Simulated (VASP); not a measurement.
A run of VASP 6.6.1 is set up as follows.

The input INCAR:

```
PREC     = Accurate       # precision mode
ENCUT    = 520            # plane-wave cutoff, eV
EDIFF    = 1E-6           # SCF threshold, eV
ISMEAR   = -1             # smearing method
SIGMA    = 0.05           # smearing width, eV
LREAL    = False          # projectors in reciprocal space
LASPH    = True           # aspherical terms in the spheres
NELM     = 80             # most SCF steps
ALGO     = Normal         # electronic algorithm
ISIF     = 2              # what is computed and relaxed
LWAVE    = False          # write WAVECAR
LCHARG   = True           # write CHGCAR
METAGGA  = R2SCAN         # meta-GGA
LMIXTAU  = True         
LELF     = True           # ELF
LVHAR    = True         
NBANDS   = 28             # bands
```

The input KPOINTS:

```
Automatic mesh
0
Gamma
  6 6 6
```

Contents of POSCAR:

```
CsSrF3
1.0
    4.7632470100      0.0000000000      0.0000000000
    0.0000000000      4.7632470100      0.0000000000
    0.0000000000      0.0000000000      4.7632470100
Cs Sr F
1 1 3
Direct
    0.0000000000      0.0000000000      0.0000000000
    0.5000000000      0.5000000000      0.5000000000
    0.5000000000      0.5000000000      0.0000000000
    0.5000000000      0.0000000000      0.5000000000
    0.0000000000      0.5000000000      0.5000000000
```

Potentials or basis: VASP PAW PBE potentials, release 64 (Cs_sv, Sr_sv, F).

Launch:

```sh
$ cat potpaw_PBE.64/Cs_sv/POTCAR potpaw_PBE.64/Sr_sv/POTCAR potpaw_PBE.64/F/POTCAR > POTCAR
$ mpirun -np 1 vasp_std > vasp.out
```

(1) Predict the band gap on the k mesh.

(2) Estimate the pressure.

Results:

(1) 7.15 eV, direct.

(2) 0.1 GPa.

Caveat: the PAW data sets were made with another functional, which shifts forces and pressure a little; spin-orbit coupling is left out, which moves the levels of the heavy elements.

The r2SCAN single point behind this (5 atoms in its input) needed 1.7 min of wall time on one MPI rank of Intel Xeon 6975P-C (Granite Rapids). The host was shared, so the time is rough.
